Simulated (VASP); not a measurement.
**Sr2Re: structure and properties in VASP**

What structure does Sr2Re take at this level, and what are its properties? The steps: rough relaxation of the start cell, relaxing cell and atoms (BEEF-vdW), second relaxation, single point with fields (BEEF-vdW), band structure (BEEF-vdW), total and projected DOS (BEEF-vdW), core levels (BEEF-vdW), zone-centre phonons (BEEF-vdW) and bands along the symmetry lines (BEEF-vdW + SOC). The cell is invented: other elements were put on sites of a known structure type. It may not be a known or stable phase. Left out of this account: 1 further run (relaxation: it shows nothing beyond the runs told).

Program: VASP 6.6.1. Level of theory: BEEF-vdW; plane waves and PAW (Sr_sv, Re), in the first sound run; inputs show where later runs differ. Results are calculated unless marked as measured.

The database entry behind the starting cell is an old determination (1945), so it need not match the best structure at ambient conditions.

### Step 1. Starting point

Before any relaxation, the start is as follows. Symmetry: F-43m, No. 216, cubic system. Conventional cell: a = 6.599 Å, b = 6.599 Å, c = 6.599 Å, α = 90.00°, β = 90.00°, γ = 90.00°. Sr has 4 Re at 2.86 Å and 4 Sr at 2.86 Å nearest. Nearest to Sr lie 4 Sr at 2.86 Å. Nearest to Re lie 4 Sr at 2.86 Å. Farther neighbours are not listed.

### Step 2. Rough relaxation of the start cell

The start is only an estimate, so a cheap relaxation brings it near a minimum before any careful run. BEEF-vdW is fitted to surface and molecular data. LUSE_VDW switches on a nonlocal correlation term for dispersion.

INCAR reads:

```
SYSTEM = Sr2Re
PREC = Normal
ENCUT = 400
EDIFF = 1E-05
NELM = 60
ISMEAR = 1
SIGMA = 0.2
LREAL = .FALSE.
ALGO = Fast
GGA = BF
LUSE_VDW = .TRUE.
ZAB_VDW = -1.8867
LASPH = .TRUE.
NBANDS = 19
LORBIT = 11
LWAVE = .FALSE.
LCHARG = .FALSE.
IBRION = 2
NSW = 40
ISIF = 3
EDIFFG = -0.04
```

POSCAR reads:

```
Sr2Re
1.0
    0.0000000000      3.2995233600      3.2995233600
    3.2995233600      0.0000000000      3.2995233600
    3.2995233600      3.2995233600      0.0000000000
Sr Re
2 1
Direct
    0.2500000000      0.2500000000      0.2500000000
    0.5000000000      0.5000000000      0.5000000000
    0.0000000000      0.0000000000      0.0000000000
```

KPOINTS reads:

```
Automatic mesh
0
Gamma
4 4 4
0 0 0
```

Potentials, in the order of the species: Sr_sv and Re (PBE family, release 64).

Command:

```console
> mpirun -np 1 vasp_std
```

Planned after this: relaxing cell and atoms (BEEF-vdW); second relaxation; single point with fields (BEEF-vdW); band structure (BEEF-vdW); total and projected DOS (BEEF-vdW); core levels (BEEF-vdW); zone-centre phonons (BEEF-vdW); bands along the symmetry lines (BEEF-vdW + SOC).

What does the calculation give for the relaxed volume and highest zone-centre mode?

With BEEF-vdW, Sr2Re relaxes to 33.56 Å³/atom in space group F-43m (held by the symmetry of the run). Not obtained: band structure (BEEF-vdW), because the run crashed. Zone-centre phonons (BEEF-vdW): The highest mode in this list at Γ, 124.0 cm⁻¹, is mostly motion of Sr (100 % of the kinetic energy).

* relaxed volume: 33.56 Å³/atom
* shallowest level of the frozen cores: Re3 4f, 35.1 eV deep
* highest zone-centre mode: 124 cm⁻¹
* band gap (BEEF-vdW + SOC): none, a metal

Bands along the symmetry lines (BEEF-vdW + SOC): Of the bands kept, 2 cross the Fermi level on this path (spinor bands, one electron each). The k-sampling is coarse for a metal, so the Fermi level, pressures and the shape of the cell carry errors. With an odd electron count and no spin the cell is a metal by construction. Modes at Γ alone can't show that the crystal is stable at other wave vectors. No search among competing phases was made. All values are for a static lattice at zero temperature.

Measured cost of this study's runs, whether or not they are used above (VASP, Sr2Re, 3 atoms, cutoff 400 eV), all on 1 MPI rank of AMD EPYC 7R43 (Zen 3), shared host:

| run | level | k-mesh | runs | wall time |
| --- | --- | --- | --- | --- |
| cell relaxation | BEEF-vdW | 4×4×4 | 1 | 4.2 min |
| cell relaxation | BEEF-vdW | 6×6×6 | 2 | 85 s to 3.7 min each |
| SCF | BEEF-vdW | 6×6×6 | 2 | 90 to 94 s each |
| SCF and DOS | BEEF-vdW | 9×9×9 | 1 | 2.4 min |
| finite displacements | BEEF-vdW | 6×6×6 | 1 | 11 min |
| SCF and bands | BEEF-vdW, spin-orbit | 5×5×5 | 1 | 19 min |
| relaxation of atoms | BEEF-vdW | 6×6×6 | 1 | 1.9 min |

[Lines on the potential files, build, host, timing and source positions are cut from VASP's logs without a mark.]

[Logs are printed without paths, hosts, clocks, repeated set-up lines and the standing remarks that a program may print on its own settings, such as how far it seeks lower states.]

[Hosts, paths, dates, database ids (printed as entryN), source tags and the programs' standing remarks are cut or masked in the printed files.]

[A measured line is paired with the nearest computed mode of its activity, which favours agreement.]

[In band tables of VASP the shares of atoms and orbitals are scaled to a sum of 1 inside the atoms' spheres.]
